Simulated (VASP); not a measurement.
# ReB2 (P6_3/mmc) in VASP: single point with PBEsol

Aim: the single point of ReB2 with PBEsol.

All numbers are computed with VASP 6.6.1; they aren't measurements. Logs are shortened: lines on timing, memory, paths and dates and some standing lists are left out, and cuts for length are marked.

## Step 1: The cell of the first run

It takes space group P6_3/mmc (No. 194, hexagonal). The conventional cell has a = 2.890 Å, b = 2.890 Å, c = 7.456 Å, α = 90.00°, β = 90.00°, γ = 120.00°. Re (site symmetry -6m2) has 8 B at 2.22 to 2.25 Å and 6 Re at 2.89 Å within 2.9 Å. B (site symmetry 3m) has 3 B at 1.82 Å and 4 Re at 2.22 to 2.25 Å within 2.4 Å.

## Step 2: Single point, PBEsol

INCAR reads:

```
SYSTEM = ReB2
PREC = Accurate
ENCUT = 560
EDIFF = 1E-6
ISMEAR = 0
SIGMA = 0.1
LREAL = .FALSE.
LASPH = .TRUE.
NELM = 120
ALGO = Normal
ISIF = 2
LWAVE = .FALSE.
LCHARG = .FALSE.
GGA = PS
NBANDS = 30
GGA_COMPAT = .FALSE.
```

KPOINTS reads:

```
Automatic mesh
0
G
  15 15 6
  0 0 0
```

POSCAR reads:

```
ReB2
1.0
    2.8896020653      0.0000000000      0.0000000000
   -1.4448010326      2.5024687954      0.0000000000
    0.0000000000      0.0000000000      7.4562792821
Re B
2 4
Direct
    0.3333333333      0.6666666667      0.2500000000
    0.6666666667      0.3333333333      0.7500000000
    0.3333333333      0.6666666667      0.5481035043
    0.6666666667      0.3333333333      0.0481035043
    0.3333333333      0.6666666667      0.9518964957
    0.6666666667      0.3333333333      0.4518964957
```

Potentials or basis: VASP PAW PBE potentials, release 64 (Re_sv_GW, B).

The run is started by

```sh
$ cat potpaw_PBE.64/Re_sv_GW/POTCAR potpaw_PBE.64/B/POTCAR > POTCAR
$ mpirun -np 1 vasp_std > vasp.out
```

OUTCAR:

```text
SYSTEM = ReB2
   PREC = Accurate
   ENCUT = 560
   EDIFF = 1E-6
   ISMEAR = 0
   LREAL = .FALSE.
   LASPH = .TRUE.
   NELM = 120
   ISIF = 2
   GGA = PS

 ion  position               nearest neighbor table
   1  0.333  0.667  0.250-   3 2.22   5 2.22   4 2.25   6 2.25   4 2.25   6 2.25   4 2.25   6 2.25

   2  0.667  0.333  0.750-   4 2.22   6 2.22   3 2.25   5 2.25   3 2.25   5 2.25   5 2.25   3 2.25

   3  0.333  0.667  0.548-   6 1.82   6 1.82   6 1.82   1 2.22   2 2.25   2 2.25   2 2.25
   4  0.667  0.333  0.048-   5 1.82   5 1.82   5 1.82   2 2.22   1 2.25   1 2.25   1 2.25
   5  0.333  0.667  0.952-   4 1.82   4 1.82   4 1.82   1 2.22   2 2.25   2 2.25   2 2.25
   6  0.667  0.333  0.452-   3 1.82   3 1.82   3 1.82   2 2.22   1 2.25   1 2.25   1 2.25

  LATTYP: Found a hexagonal cell.
 ALAT       =     2.8896020653
 C/A-ratio  =     2.5803827356

  Lattice vectors:

 A1 = (   2.8896020653,   0.0000000000,   0.0000000000)
 A2 = (  -1.4448010326,   2.5024687954,   0.0000000000)
 A3 = (   0.0000000000,   0.0000000000,   7.4562792821)

Analysis of symmetry for initial positions (statically):
=====================================================================
 Subroutine PRICEL returns:
 Original cell was already a primitive cell.

 Routine SETGRP: Setting up the symmetry group for a
 hexagonal supercell.

 Subroutine GETGRP returns: Found 24 space group operations
 (whereof 12 operations were pure point group operations)
 out of a pool of 24 trial point group operations.

The static configuration has the point symmetry D_3d.
 The point group associated with its full space group is D_6h.

Analysis of symmetry for dynamics (positions and initial velocities):
=====================================================================
 Subroutine PRICEL returns:
 Original cell was already a primitive cell.

 Routine SETGRP: Setting up the symmetry group for a
 hexagonal supercell.

 Subroutine GETGRP returns: Found 24 space group operations
 (whereof 12 operations were pure point group operations)
 out of a pool of 24 trial point group operations.

The dynamic configuration has the point symmetry D_3d.
 The point group associated with its full space group is D_6h.

 Subroutine INISYM returns: Found 24 space group operations
 (whereof 12 operations are pure point group operations),
 and found     1 'primitive' translations

----------------------------------------------------------------------------------------

                                     Primitive cell

  volume of cell :      53.9174

  direct lattice vectors                    reciprocal lattice vectors
     2.889602065  0.000000000  0.000000000     0.346068413  0.199802691  0.000000000
    -1.444801033  2.502468795  0.000000000     0.000000000  0.399605382  0.000000000
     0.000000000  0.000000000  7.456279282     0.000000000  0.000000000  0.134115148

  length of vectors
     2.889602065  2.889602065  7.456279282     0.399605382  0.399605382  0.134115148

  position of ions in fractional coordinates (direct lattice)
     0.333333333  0.666666667  0.250000000
     0.666666667  0.333333333  0.750000000
     0.333333333  0.666666667  0.548103504
     0.666666667  0.333333333  0.048103504
     0.333333333  0.666666667  0.951896496
     0.666666667  0.333333333  0.451896496

  ion indices of the primitive-cell ions
   primitive index   ion index
                 1           1
                 2           2
                 3           3
                 4           4
                 5           5
                 6           6

----------------------------------------------------------------------------------------

 KPOINTS: Automatic mesh

Automatic generation of k-mesh.
 Grid dimensions read from file:
 generate k-points for:   15   15    6

 Generating k-lattice:

  Cartesian coordinates                     Fractional coordinates (reciprocal lattice)
     0.023071228  0.013320179  0.000000000     0.066666667 -0.000000000  0.000000000
     0.000000000  0.026640359  0.000000000     0.000000000  0.066666667  0.000000000
     0.000000000  0.000000000  0.022352525     0.000000000  0.000000000  0.166666667

  Length of vectors
     0.026640359  0.026640359  0.022352525

  Shift w.r.t. Gamma in fractional coordinates (k-lattice)
     0.000000000  0.000000000  0.000000000

 Subroutine IBZKPT returns following result:
 ===========================================

 Found    108 irreducible k-points:

 Following reciprocal coordinates:
            Coordinates               Weight
  0.000000  0.000000  0.000000      1.000000
  0.066667 -0.000000  0.000000      6.000000
  0.133333 -0.000000  0.000000      6.000000
  0.200000 -0.000000  0.000000      6.000000
  0.266667 -0.000000  0.000000      6.000000
  0.333333 -0.000000  0.000000      6.000000
[... 16 lines left out ...]
  0.333333  0.200000  0.000000     12.000000
  0.400000  0.200000  0.000000      6.000000
 [... further k-points ...]
   k-points           NKPTS =    108   k-points in BZ     NKDIM =    108   number of bands    NBANDS=     30
   number of dos      NEDOS =    301   number of ions     NIONS =      6
   total plane-waves  NPLWV =  34560
   dimension x,y,z NGX =    24 NGY =   24 NGZ =   60
   dimension x,y,z NGXF=    48 NGYF=   48 NGZF=  120
   ions per type =               2   4
   NGX,Y,Z   is equivalent  to a cutoff of  13.81, 13.81, 13.38 a.u.
   NGXF,Y,Z  is equivalent  to a cutoff of  27.62, 27.62, 26.76 a.u.
 SYSTEM =  ReB2
   PREC   = accura    normal or accurate (medium, high low for compatibility)
   ISTART =      0    job   : 0-new  1-cont  2-samecut
   ICHARG =      2    charge: 1-file 2-atom 10-const
   ISPIN  =      1    spin polarized calculation?
   LNONCOLLINEAR =      F non collinear calculations
   LSORBIT =      F    spin-orbit coupling
   LASPH  =      T    aspherical Exc in radial PAW
   ENCUT  =  560.0 eV  41.16 Ry    6.42 a.u.   5.58  5.58 14.39*2*pi/ulx,y,z
   NELM   =    120;   NELMIN=  2; NELMDL= -5     # of ELM steps
   EDIFF  = 0.1E-05   stopping-criterion for ELM
   LREAL  =      F    real-space projection
[... 7 lines left out ...]
   TEBEG  =    0.0;   TEEND  =   0.0 temperature during run
   PSTRESS=    0.0 pullay stress
   NELECT =      42.0000    total number of electrons
   NUPDOWN=      -1.0000    fix difference up-down
   EMIN   =  10.00;   EMAX   =-10.00  energy-range for DOS
   EFERMI =   0.00;   METHOD = LEGACY
   ISMEAR =     0;   SIGMA  =   0.10  broadening in eV -4-tet -1-fermi 0-gaus
   EFERMI_NEDOS =   21; number of points for ismear=-14 and -15
   IALGO  =     38    algorithm
   IMIX   =      4    mixing-type and parameters
     AMIX     =   0.40;   BMIX     =  1.00
     AMIX_MAG =   1.60;   BMIX_MAG =  1.00
  volume/ion in A,a.u.               =       8.99        60.64
  Fermi-wavevector in a.u.,A,eV,Ry     =   1.506312  2.846517 30.871295  2.268976
  Thomas-Fermi vector in A             =   2.617046
   LORBIT       =      0    0 simple, 1 ext, 2 COOP (PROOUT), +10 PAW based schemes
   GGA     = PS    functional components
   LHFCALC =     F    Hartree Fock is set to
   AEXX    =    0.0000 exact exchange contribution
   IVDW    =     0    specifies the selected vdW correction
   LEPSILON=     F    determine dielectric tensor
   LRPA    =     F    only Hartree local field effects (RPA)
 non-spin polarized calculation
 Gauss-broadening in eV      SIGMA  =   0.10
  energy-cutoff  :      560.00
  volume of cell :       53.92
 maximum number of plane-waves:      1685
 NGX is ok and might be reduce to    24
   NGX = 11   NGY = 11   NGZ = 29

 number of electron      42.0000006 magnetization

 Free energy of the ion-electron system (eV)
  ---------------------------------------------------
  ext. energy  EPLUGINS =         0.00000000
  ---------------------------------------------------
  free energy    TOTEN  =       -61.01727155 eV

  energy without entropy =      -61.01164975  energy(sigma->0) =      -61.01446065

 E-fermi :  10.8251     XC(G=0): -13.5540

 val. band max:       10.8224480144   @ k =   0.2000   0.2000   0.3333
 cond. band min:      10.8313767942   @ k =   0.0000   0.0000   0.1667
 fundamental gap:      0.0089287798
 Fermi energy:        10.8251225734

 k-point     1 :       0.0000    0.0000    0.0000
  band No.  band energies     occupation
      1     -69.3766      2.00000
      2     -69.3764      2.00000
      3     -31.3743      2.00000
      4     -31.3479      2.00000
      5     -30.9005      2.00000
      6     -30.9005      2.00000
[... 22 lines left out ...]
     29      17.5138      0.00000
     30      17.5138      0.00000

 k-point     2 :       0.0667   -0.0000    0.0000
  band No.  band energies     occupation
      1     -69.3748      2.00000
      2     -69.3746      2.00000
      3     -31.3695      2.00000
      4     -31.3437      2.00000
      5     -30.9274      2.00000
      6     -30.9256      2.00000
[... 22 lines left out ...]
     29      17.4940      0.00000
     30      17.8023      0.00000

 k-point     3 :       0.1333   -0.0000    0.0000
  band No.  band energies     occupation
      1     -69.3697      2.00000
      2     -69.3696      2.00000
      3     -31.3566      2.00000
      4     -31.3324      2.00000
      5     -31.0035      2.00000
      6     -31.0016      2.00000
[... 22 lines left out ...]
     29      17.3886      0.00000
     30      18.5966      0.00000

 k-point     4 :       0.2000   -0.0000    0.0000
  band No.  band energies     occupation
      1     -69.3623      2.00000
      2     -69.3621      2.00000
      3     -31.3380      2.00000
      4     -31.3163      2.00000
      5     -31.1142      2.00000
      6     -31.1125      2.00000
[... 22 lines left out ...]
     29      17.4769      0.00000
     30      19.7498      0.00000

 k-point     5 :       0.2667   -0.0000    0.0000
  band No.  band energies     occupation
      1     -69.3537      2.00000
      2     -69.3536      2.00000
      3     -31.3162      2.00000
      4     -31.2977      2.00000
      5     -31.2391      2.00000
      6     -31.2374      2.00000
[... 22 lines left out ...]
     29      18.1344      0.00000
     30      19.5756      0.00000
[... 526 lines left out ...]
     29      18.8153      0.00000
     30      19.4382      0.00000

 k-point    22 :       0.2667    0.2000    0.0000
  band No.  band energies     occupation
      1     -69.3374      2.00000
      2     -69.3374      2.00000
      3     -31.3864      2.00000
      4     -31.3853      2.00000
      5     -31.2742      2.00000
      6     -31.2640      2.00000
[... 22 lines left out ...]
     29      18.7636      0.00000
     30      19.1665      0.00000

 k-point    23 :       0.3333    0.2000    0.0000
  band No.  band energies     occupation
      1     -69.3333      2.00000
      2     -69.3333      2.00000
      3     -31.4215      2.00000
      4     -31.4195      2.00000
      5     -31.2627      2.00000
      6     -31.2560      2.00000
[... 22 lines left out ...]
     29      18.8188      0.00000
     30      19.3957      0.00000

 k-point    24 :       0.4000    0.2000    0.0000
  band No.  band energies     occupation
      1     -69.3319      2.00000
      2     -69.3318      2.00000
      3     -31.4333      2.00000
      4     -31.4311      2.00000
      5     -31.2582      2.00000
      6     -31.2534      2.00000
[... 22 lines left out ...]
     29      19.4774      0.00000
     30      19.6193      0.00000

 [... further k-points ...]

------------------------ aborting loop because EDIFF is reached ----------------------------------------

  FORCE on cell =-STRESS in cart. coord.  units (eV):
  Direction    XX          YY          ZZ          XY          YZ          ZX
  --------------------------------------------------------------------------------------
  -------------------------------------------------------------------------------------
  Total       -0.1698707     -0.1698707     -0.1645625     -0.0000000      0.0000000      0.0000000
  in kB       -5.0477776     -5.0477776     -4.8900418     -0.0000000      0.0000000      0.0000000
  external PRESSURE =      -4.9951990 kB  Pullay stress =       0.0000000 kB

 VOLUME and BASIS-vectors are now :
 -----------------------------------------------------------------------------
  energy-cutoff  :      560.00
  volume of cell :       53.92
      direct lattice vectors                 reciprocal lattice vectors
     2.889602065  0.000000000  0.000000000     0.346068413  0.199802691  0.000000000
    -1.444801033  2.502468795  0.000000000     0.000000000  0.399605382  0.000000000
     0.000000000  0.000000000  7.456279282     0.000000000  0.000000000  0.134115148

 POSITION                                       TOTAL-FORCE (eV/Angst)
 -----------------------------------------------------------------------------------
     -0.00000      1.66831      1.86407        -0.000000     -0.000000      0.000000
      1.44480      0.83416      5.59221         0.000000      0.000000      0.000000
     -0.00000      1.66831      4.08681        -0.000000     -0.000000      0.009084
      1.44480      0.83416      0.35867        -0.000000     -0.000000      0.009084
     -0.00000      1.66831      7.09761        -0.000000     -0.000000     -0.009084
      1.44480      0.83416      3.36947        -0.000000     -0.000000     -0.009084
 -----------------------------------------------------------------------------------
    total drift:                               -0.000000      0.000000     -0.000000

  FREE ENERGIE OF THE ION-ELECTRON SYSTEM (eV)
  ---------------------------------------------------
  free  energy   TOTEN  =       -61.0172715503 eV

  energy  without entropy=      -61.0116497512  energy(sigma->0) =      -61.01446065
```

Run time: 3.1 min. Hardware: 1 thread of Intel Xeon Platinum 8488C (Sapphire Rapids), shared host; peak memory 0.31 GiB.

Results:

```yaml
Free_energy: -61.0173 eV
Pressure: -0.5 GPa
Largest_force: 0.009 eV/Å
Band_gap_on_the_k_mesh: zero (bands 21 and 22 overlap by 2.97 eV)
```

Forces on the atoms (eV/Å):
```
Re   0.000  0.000  0.000
Re   0.000  0.000  0.000
B    0.000  0.000  0.009
B    0.000  0.000  0.009
B    0.000  0.000 -0.009
B    0.000  0.000 -0.009
```

Caveat: the PAW data sets were made with another functional, which shifts forces and pressure a little; spin-orbit coupling is left out, which moves the levels of the heavy elements.
